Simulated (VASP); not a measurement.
# Hf7Pt8 (a cell with a defect) in VASP: further runs, part 2 of 3

VASP 6.6.1. Earlier steps stand in the parts before.

## Step 3: Single point, PBE

Input file INCAR:

```
ALGO     = Fast           # electronic algorithm
EDIFF    = 1E-6           # SCF threshold, eV
ENCUT    = 520            # plane-wave cutoff, eV
GGA      = PE             # functional
ISIF     = 2              # what is computed and relaxed
ISMEAR   = 1              # smearing method
LASPH    = T              # aspherical terms in the spheres
LCHARG   = T              # write CHGCAR
LELF     = T              # ELF
LREAL    = Auto         
LVHAR    = T            
LWAVE    = F              # write WAVECAR
NBANDS   = 88             # bands
NELM     = 60             # most SCF steps
PREC     = Accurate       # precision mode
SIGMA    = 0.15           # smearing width, eV
```

Input file KPOINTS:

```
k-points
0
Gamma
  2 2 2
```

Input file POSCAR:

```
Hf7Pt8
1.0
    6.4468980000      0.0000000000      0.0000000000
    0.0000000000      6.4468980000      0.0000000000
    0.0000000000      0.0000000000      6.4468980000
Hf Pt
7 8
Direct
   -0.0000905862     -0.0008497110      0.0004609969
   -0.0004783696     -0.0000491709      0.5005548405
   -0.0000677845      0.4998389923      0.4997192448
    0.4999733205     -0.0000735237     -0.0000986521
    0.5000113233     -0.0000083761      0.5005886552
    0.4993831142      0.4998718764      0.0004820923
    0.4999664955      0.4993575205      0.5005484808
    0.2411764542      0.2586609870      0.2410404197
    0.2401219936      0.2586724654      0.7592699621
    0.2412642483      0.7416787112      0.2423508174
    0.2411300753      0.7405141201      0.7593078097
    0.7591371850      0.2584829169      0.2413190033
    0.7593456574      0.2597501930      0.7603369869
    0.7581337567      0.7407004113      0.2412205064
    0.7591948872      0.7405774064      0.7590895652
```

Potentials or basis: VASP PAW PBE potentials, release 64 (Hf_pv, Pt).

On the command line:

```bash
$ cat potpaw_PBE.64/Hf_pv/POTCAR potpaw_PBE.64/Pt/POTCAR > POTCAR
$ mpirun -np 1 vasp_std > vasp.out
```

OUTCAR:

```text
EDIFF = 1E-6
   ENCUT = 520
   GGA = PE
   ISIF = 2
   ISMEAR = 1
   LASPH = T
   LREAL = Auto
   NELM = 60
   PREC = Accurate

 ion  position               nearest neighbor table
   1  1.000  0.999  0.000-  10 2.76  15 2.76  14 2.76   9 2.76  11 2.76  12 2.76   8 2.76  13 2.76
                             2 3.22   4 3.22   4 3.22   2 3.22
   2  1.000  1.000  0.501-   9 2.82  10 2.82  12 2.82  15 2.82  11 2.83  13 2.83   8 2.83  14 2.83
                             5 3.22   3 3.22   1 3.22   1 3.22   3 3.22   5 3.23
   3  1.000  0.500  0.500-  10 2.76  12 2.76  15 2.76   9 2.76   8 2.76  14 2.76  13 2.76  11 2.76
                             2 3.22   7 3.22   7 3.22   2 3.22
   4  0.500  1.000  1.000-   8 2.83  14 2.83  13 2.83  11 2.83  12 2.83   9 2.83  10 2.83  15 2.83
                             5 3.22   1 3.22   6 3.22   6 3.22   1 3.22   5 3.23
   5  0.500  1.000  0.501-  10 2.89  14 2.89  12 2.89   8 2.89  11 2.89  15 2.89   9 2.89  13 2.90
                             4 3.22   7 3.22   2 3.22   2 3.23   7 3.23   4 3.23
   6  0.499  0.500  0.000-   8 2.76  11 2.76  14 2.76  13 2.76   9 2.76  10 2.76  15 2.76  12 2.76
                             7 3.22   4 3.22   4 3.22   7 3.22
   7  0.500  0.499  0.501-  11 2.83  14 2.83  13 2.83  15 2.83   8 2.83  10 2.83   9 2.83  12 2.83
                             5 3.22   6 3.22   3 3.22   3 3.22   6 3.22   5 3.23
   8  0.241  0.259  0.241-   6 2.76   3 2.76   1 2.76   4 2.83   7 2.83   2 2.83   5 2.89   9 3.11
                            12 3.11  10 3.11  10 3.33  12 3.34   9 3.34
   9  0.240  0.259  0.759-   3 2.76   1 2.76   6 2.76   2 2.82   4 2.83   7 2.83   5 2.89  13 3.10
                             8 3.11  11 3.11  11 3.34   8 3.34  13 3.35
  10  0.241  0.742  0.242-   3 2.76   1 2.76   6 2.76   2 2.82   7 2.83   4 2.83   5 2.89   8 3.11
                            11 3.11  14 3.11  14 3.33  11 3.33   8 3.33
  11  0.241  0.741  0.759-   6 2.76   1 2.76   3 2.76   7 2.83   4 2.83   2 2.83   5 2.89   9 3.11
                            15 3.11  10 3.11  10 3.33  15 3.34   9 3.34
  12  0.759  0.258  0.241-   3 2.76   1 2.76   6 2.76   2 2.82   4 2.83   7 2.83   5 2.89  13 3.10
                             8 3.11  14 3.11  14 3.34   8 3.34  13 3.35
  13  0.759  0.260  0.760-   6 2.76   1 2.76   3 2.76   4 2.83   7 2.83   2 2.83   5 2.90   9 3.10
                            15 3.10  12 3.10  12 3.35  15 3.35   9 3.35
  14  0.758  0.741  0.241-   6 2.76   1 2.76   3 2.76   4 2.83   7 2.83   2 2.83   5 2.89  15 3.11
                            12 3.11  10 3.11  10 3.33  12 3.34  15 3.34
  15  0.759  0.741  0.759-   1 2.76   3 2.76   6 2.76   2 2.82   7 2.83   4 2.83   5 2.89  13 3.10
[... 199 lines left out ...]
 val. band max:        8.2436710090   @ k =   0.0000   0.0000   0.5000
 cond. band min:       8.3769783819   @ k =   0.5000   0.5000   0.0000
 fundamental gap:      0.1333073729
 Fermi energy:         8.3659307906

 k-point     1 :       0.0000    0.0000    0.0000
  band No.  band energies     occupation
      1     -23.0969      2.00000
      2     -23.0968      2.00000
      3     -23.0968      2.00000
      4     -23.0484      2.00000
      5     -23.0484      2.00000
      6     -23.0483      2.00000
[... 709 lines left out ...]
     86      10.6969     -0.00000
     87      10.7492     -0.00000
 [bands above 87 left out]

------------------------ aborting loop because EDIFF is reached ----------------------------------------

  FORCE on cell =-STRESS in cart. coord.  units (eV):
  Direction    XX          YY          ZZ          XY          YZ          ZX
  --------------------------------------------------------------------------------------
  -------------------------------------------------------------------------------------
  Total       16.2127198     16.2071192     16.2110275      0.0056392      0.0026459     -0.0046401
  in kB       96.9424658     96.9089773     96.9323470      0.0337194      0.0158209     -0.0277450
  external PRESSURE =      96.9279300 kB  Pullay stress =       0.0000000 kB

 VOLUME and BASIS-vectors are now :
 -----------------------------------------------------------------------------
  energy-cutoff  :      520.00
  volume of cell :      267.95
      direct lattice vectors                 reciprocal lattice vectors
     6.446898000  0.000000000  0.000000000     0.155113358  0.000000000  0.000000000
     0.000000000  6.446898000  0.000000000     0.000000000  0.155113358  0.000000000
     0.000000000  0.000000000  6.446898000     0.000000000  0.000000000  0.155113358

 POSITION                                       TOTAL-FORCE (eV/Angst)
 -----------------------------------------------------------------------------------
      6.44631      6.44142      0.00297        -0.000065      0.003972      0.000268
      6.44381      6.44658      3.22703         0.003281     -0.002090     -0.001678
      6.44646      3.22241      3.22164        -0.000142      0.001786      0.004314
      3.22328      6.44642      6.44626        -0.000121     -0.001073      0.005028
      3.22352      6.44684      3.22724        -0.001879     -0.002532     -0.002636
      3.21947      3.22262      0.00311         0.003503      0.000541     -0.000027
      3.22323      3.21931      3.22698        -0.000390      0.003595     -0.001699
      1.55484      1.66756      1.55396         0.002321     -0.002912      0.003608
      1.54804      1.66763      4.89494        -0.000011     -0.003830     -0.002270
      1.55541      4.78153      1.56241        -0.002774     -0.004296     -0.003142
      1.55454      4.77402      4.89518         0.006622      0.004556     -0.003560
      4.89408      1.66641      1.55576         0.000134      0.003024      0.000134
      4.89542      1.67458      4.90182        -0.006767     -0.004906      0.000160
      4.88761      4.77522      1.55512        -0.001084      0.000396      0.002562
      4.89445      4.77443      4.89377        -0.002629      0.003769     -0.001062
 -----------------------------------------------------------------------------------
    total drift:                                0.008014      0.010419     -0.020242

  FREE ENERGIE OF THE ION-ELECTRON SYSTEM (eV)
  ---------------------------------------------------
  free  energy   TOTEN  =      -132.9753239489 eV

  energy  without entropy=     -132.9835627973  energy(sigma->0) =     -132.97807023
```

OSZICAR:

```text
N       E                     dE             d eps       ncg     rms          rms(c)
DAV:   1     0.956082081922E+03    0.95608E+03   -0.79223E+04  1408   0.166E+03
DAV:   2    -0.697508084117E+02   -0.10258E+04   -0.98423E+03  1528   0.417E+02
DAV:   3    -0.137006933027E+03   -0.67256E+02   -0.65351E+02  1816   0.730E+01
DAV:   4    -0.139001587796E+03   -0.19947E+01   -0.19543E+01  1744   0.127E+01
DAV:   5    -0.139056149920E+03   -0.54562E-01   -0.54281E-01  1720   0.212E+00    0.159E+02
RMM:   6    -0.134234687475E+03    0.48215E+01   -0.69068E+00  1413   0.913E+00    0.866E+01
RMM:   7    -0.132983682728E+03    0.12510E+01   -0.75313E+00  1554   0.807E+00    0.179E+01
RMM:   8    -0.133054195166E+03   -0.70512E-01   -0.97139E-01  1679   0.303E+00    0.362E+00
RMM:   9    -0.132977441732E+03    0.76753E-01   -0.27199E-01  1574   0.148E+00    0.541E-01
RMM:  10    -0.132974608783E+03    0.28329E-02   -0.26606E-02  1629   0.511E-01    0.861E-01
RMM:  11    -0.132975270485E+03   -0.66170E-03   -0.70004E-03  2006   0.171E-01    0.291E-01
RMM:  12    -0.132975358073E+03   -0.87588E-04   -0.80382E-04  1897   0.640E-02    0.156E-01
RMM:  13    -0.132975350050E+03    0.80226E-05   -0.11166E-03  1754   0.850E-02    0.659E-02
RMM:  14    -0.132975322248E+03    0.27802E-04   -0.15046E-04  1681   0.368E-02    0.229E-02
RMM:  15    -0.132975321670E+03    0.57767E-06   -0.50298E-05  1826   0.155E-02    0.237E-02
RMM:  16    -0.132975324217E+03   -0.25469E-05   -0.10248E-05  1531   0.694E-03    0.105E-02
RMM:  17    -0.132975323949E+03    0.26845E-06   -0.29462E-06  1130   0.367E-03
   1 F= -.13297532E+03 E0= -.13297807E+03  d E =0.823885E-02
```

It took 6.7 min on 1 thread of Intel Xeon Platinum 8488C (Sapphire Rapids), shared host; peak memory 0.39 GiB.

Results:

```yaml
Free_energy: -132.9753 eV
Pressure: 9.7 GPa
Largest_force: 0.009 eV/Å
Band_gap_on_the_k_mesh: none (metal or under the smearing width)
```

Forces in eV/Å, atoms in the order of the input:
```
Hf   0.000  0.004  0.000
Hf   0.003 -0.002 -0.002
Hf   0.000  0.002  0.004
Hf   0.000 -0.001  0.005
Hf  -0.002 -0.003 -0.003
Hf   0.004  0.001  0.000
Hf   0.000  0.004 -0.002
Pt   0.002 -0.003  0.004
Pt   0.000 -0.004 -0.002
Pt  -0.003 -0.004 -0.003
Pt   0.007  0.005 -0.004
Pt   0.000  0.003  0.000
Pt  -0.007 -0.005  0.000
Pt  -0.001  0.000  0.003
Pt  -0.003  0.004 -0.001
```

Levels at points of the mesh, in eV from the Fermi level:
```csv
k point,band 72,band 73,band 74,band 75,band 76,band 77,band 78,band 79
"(0.00, 0.00, 0.00)",-1.11,-0.92,-0.92,-0.92,-0.69,-0.69,0.37,0.37
"(0.50, 0.00, 0.00)",-1.16,-1.16,-0.90,-0.77,-0.70,-0.70,-0.12,0.15
"(0.00, 0.50, 0.00)",-1.16,-1.16,-0.90,-0.77,-0.70,-0.70,-0.12,0.15
"(0.00, 0.00, 0.50)",-1.16,-1.16,-0.90,-0.77,-0.70,-0.70,-0.12,0.15
"(0.50, 0.50, 0.00)",-1.16,-1.16,0.01,0.21,0.21,0.35,0.51,0.77
"(0.00, 0.50, 0.50)",-1.16,-1.16,0.01,0.21,0.21,0.35,0.51,0.77
"(0.50, 0.00, 0.50)",-1.16,-1.16,0.01,0.21,0.21,0.35,0.51,0.77
"(0.50, 0.50, 0.50)",0.71,1.16,1.16,1.29,1.29,1.30,1.31,1.31
```

Caveat: the k mesh is coarse (spacing up to 0.49 Å⁻¹), so the values aren't converged.

## Step 4: Single point, PBE

Input file INCAR:

```
  ALGO = Fast
  EDIFF = 1E-6
  ENCUT = 520
  GGA = PE
  ISIF = 2
  ISMEAR = 1
  LASPH = True
  LCHARG = True
  LELF = True
  LREAL = Auto
  LVHAR = True
  LWAVE = False
  NBANDS = 88
  NELM = 60
  PREC = Accurate
  SIGMA = 0.15
```

KPOINTS is that of step 3.

Input file POSCAR:

```
Hf7Pt8
1.0
    6.4468980000      0.0000000000      0.0000000000
    0.0000000000      6.4468980000      0.0000000000
    0.0000000000      0.0000000000      6.4468980000
Hf Pt
7 8
Direct
   -0.0000048085     -0.0003410943      0.0030192815
   -0.0002021127     -0.0000218710      0.4963331202
   -0.0000618902      0.4998802525      0.5585816621
    0.4999694427     -0.0000760055      0.0304324654
    0.4999906932     -0.0000514976      0.4866255058
    0.4997575578      0.4999458654      0.0030175753
    0.5000195443      0.4997018721      0.4963352918
    0.2259602990      0.2740120908      0.2462772018
    0.2627300758      0.2368700420      0.7571266057
    0.2258605612      0.7259342400      0.2467329249
    0.2630396820      0.7628405165      0.7570690586
    0.7741861280      0.2740035595      0.2462042986
    0.7370248451      0.2370837882      0.7574616505
    0.7739187125      0.7257943278      0.2463269932
    0.7370395809      0.7628220580      0.7570842597
```

Potentials or basis: VASP PAW PBE potentials, release 64 (Hf_pv, Pt).

On the command line:

```bash
$ cat potpaw_PBE.64/Hf_pv/POTCAR potpaw_PBE.64/Pt/POTCAR > POTCAR
$ mpirun -np 1 vasp_std > vasp.out
```

OUTCAR:

```text
EDIFF = 1E-6
   ENCUT = 520
   GGA = PE
   ISIF = 2
   ISMEAR = 1
   LASPH = True
   LREAL = Auto
   NELM = 60
   PREC = Accurate

 ion  position               nearest neighbor table
   1  1.000  1.000  0.003-  14 2.78  10 2.78  12 2.78   8 2.78  15 2.78   9 2.78  11 2.78  13 2.78
                             2 3.18   4 3.23   4 3.23   2 3.27
   2  1.000  1.000  0.496-  10 2.80  12 2.80  14 2.80   8 2.80   9 2.83  15 2.83  13 2.84  11 2.84
                             1 3.18   5 3.22   5 3.23   3 3.25   3 3.25   1 3.27
[... 963 lines left out ...]
  volume of cell :      267.95
      direct lattice vectors                 reciprocal lattice vectors
     6.446898000  0.000000000  0.000000000     0.155113358  0.000000000  0.000000000
     0.000000000  6.446898000  0.000000000     0.000000000  0.155113358  0.000000000
     0.000000000  0.000000000  6.446898000     0.000000000  0.000000000  0.155113358

 POSITION                                       TOTAL-FORCE (eV/Angst)
 -----------------------------------------------------------------------------------
      6.44687      6.44470      0.01946         0.001287     -0.000046      0.047432
      6.44560      6.44676      3.19981         0.001379     -0.001253      0.014240
      6.44650      3.22268      3.60112         0.000621      0.001039     -0.470790
      3.22325      6.44641      0.19620        -0.001592     -0.002366     -0.068814
      3.22339      6.44657      3.13723        -0.000843     -0.001622      0.166205
      3.22189      3.22310      0.01945         0.000273      0.002090      0.047685
      3.22358      3.22153      3.19982        -0.000893      0.002583      0.014079
      1.45674      1.76653      1.58772         0.045037     -0.047248      0.027204
      1.69379      1.52708      4.88112        -0.074564      0.076444      0.036847
      1.45610      4.68002      1.59066         0.046140      0.045090      0.026151
      1.69579      4.91796      4.88075        -0.075607     -0.074257      0.036297
      4.99110      1.76647      1.58725        -0.046904     -0.047356      0.026573
      4.75152      1.52845      4.88328         0.076297      0.076258      0.032081
      4.98937      4.67912      1.58804        -0.046150      0.045355      0.027141
      4.75162      4.91784      4.88084         0.075522     -0.074712      0.037669
 -----------------------------------------------------------------------------------
    total drift:                                0.000631      0.000436      0.000219

  FREE ENERGIE OF THE ION-ELECTRON SYSTEM (eV)
  ---------------------------------------------------
  free  energy   TOTEN  =      -132.8811884268 eV

  energy  without entropy=     -132.8775964590  energy(sigma->0) =     -132.87999110
```

OSZICAR:

```text
N       E                     dE             d eps       ncg     rms          rms(c)
DAV:   1     0.955696244656E+03    0.95570E+03   -0.79212E+04  1408   0.166E+03
DAV:   2    -0.702126079852E+02   -0.10259E+04   -0.98439E+03  1536   0.417E+02
DAV:   3    -0.137030924595E+03   -0.66818E+02   -0.64683E+02  1824   0.733E+01
DAV:   4    -0.139049625739E+03   -0.20187E+01   -0.19840E+01  1728   0.127E+01
DAV:   5    -0.139101088613E+03   -0.51463E-01   -0.51264E-01  1736   0.209E+00    0.157E+02
RMM:   6    -0.134164634434E+03    0.49365E+01   -0.74257E+00  1411   0.937E+00    0.888E+01
RMM:   7    -0.132958690285E+03    0.12059E+01   -0.87492E+00  1573   0.863E+00    0.127E+01
RMM:   8    -0.132957612558E+03    0.10777E-02   -0.95863E-01  1693   0.313E+00    0.350E+00
RMM:   9    -0.132885453905E+03    0.72159E-01   -0.25806E-01  1568   0.148E+00    0.143E+00
RMM:  10    -0.132881110484E+03    0.43434E-02   -0.56298E-02  1699   0.674E-01    0.970E-01
RMM:  11    -0.132881068601E+03    0.41883E-04   -0.14709E-02  1718   0.291E-01    0.212E-01
RMM:  12    -0.132881111956E+03   -0.43355E-04   -0.35766E-03  1947   0.127E-01    0.170E-01
RMM:  13    -0.132881173526E+03   -0.61570E-04   -0.87883E-04  1908   0.711E-02    0.598E-02
RMM:  14    -0.132881186025E+03   -0.12499E-04   -0.24161E-04  1915   0.350E-02    0.303E-02
RMM:  15    -0.132881186292E+03   -0.26622E-06   -0.62551E-05  1725   0.169E-02    0.130E-02
RMM:  16    -0.132881188436E+03   -0.21439E-05   -0.21949E-05  1733   0.756E-03    0.688E-03
RMM:  17    -0.132881188427E+03    0.88585E-08   -0.55975E-06  1213   0.433E-03
   1 F= -.13288119E+03 E0= -.13287999E+03  d E =-.359197E-02
```

stdout:

```text
POSCAR found type information on POSCAR HfPt
 POSCAR found :  2 types and      15 ions
 scaLAPACK will be used
 LDA part: xc-table for (Slater+PW92), standard interpolation
 POSCAR, INCAR and KPOINTS ok, starting setup
 FFT: planning ... GRIDC
 FFT: planning ... GRID_SOFT
 FFT: planning ... GRID
 WAVECAR not read
 entering main loop
```

Run time: 6.4 min. Hardware: 1 thread of Intel Xeon Platinum 8488C (Sapphire Rapids), shared host; peak memory 0.39 GiB.

Results:

- Free energy: -132.8812 eV
- Pressure: 9.9 GPa
- Largest force: 0.471 eV/Å
- Band gap on the k mesh: none (metal or under the smearing width)

Forces in eV/Å, atoms in the order of the input:
```
Hf   0.001  0.000  0.047
Hf   0.001 -0.001  0.014
Hf   0.001  0.001 -0.471
Hf  -0.002 -0.002 -0.069
Hf  -0.001 -0.002  0.166
Hf   0.000  0.002  0.048
Hf  -0.001  0.003  0.014
Pt   0.045 -0.047  0.027
Pt  -0.075  0.076  0.037
Pt   0.046  0.045  0.026
Pt  -0.076 -0.074  0.036
Pt  -0.047 -0.047  0.027
Pt   0.076  0.076  0.032
Pt  -0.046  0.045  0.027
Pt   0.076 -0.075  0.038
```

Stress tensor (GPa, compression positive):
```
10.45  0.00 -0.01
 0.00 10.45 -0.01
-0.01 -0.01  8.64
```

Levels at points of the mesh, in eV from the Fermi level:
```tsv
k point	band 72	band 73	band 74	band 75	band 76	band 77	band 78	band 79
(0.00, 0.00, 0.00)	-1.02	-1.01	-0.99	-0.99	-0.50	-0.30	0.25	0.25
(0.50, 0.00, 0.00)	-1.18	-1.16	-1.08	-0.83	-0.70	-0.53	-0.02	0.24
(0.00, 0.50, 0.00)	-1.18	-1.16	-1.08	-0.83	-0.70	-0.53	-0.02	0.24
(0.00, 0.00, 0.50)	-1.13	-1.02	-1.02	-0.87	-0.60	-0.60	-0.05	0.14
(0.50, 0.50, 0.00)	-1.35	-1.10	0.06	0.10	0.10	0.41	0.53	0.55
(0.00, 0.50, 0.50)	-1.22	-1.22	-0.09	0.14	0.26	0.47	0.55	0.60
(0.50, 0.00, 0.50)	-1.22	-1.22	-0.09	0.14	0.26	0.47	0.55	0.60
(0.50, 0.50, 0.50)	0.60	0.61	0.68	0.78	0.84	0.84	0.98	1.39
```

Caveat: the k mesh is coarse (spacing up to 0.49 Å⁻¹), so the values aren't converged. The run has no spin-orbit coupling, so splittings on Hf, Pt are missing.

[end of part 2 of 3]
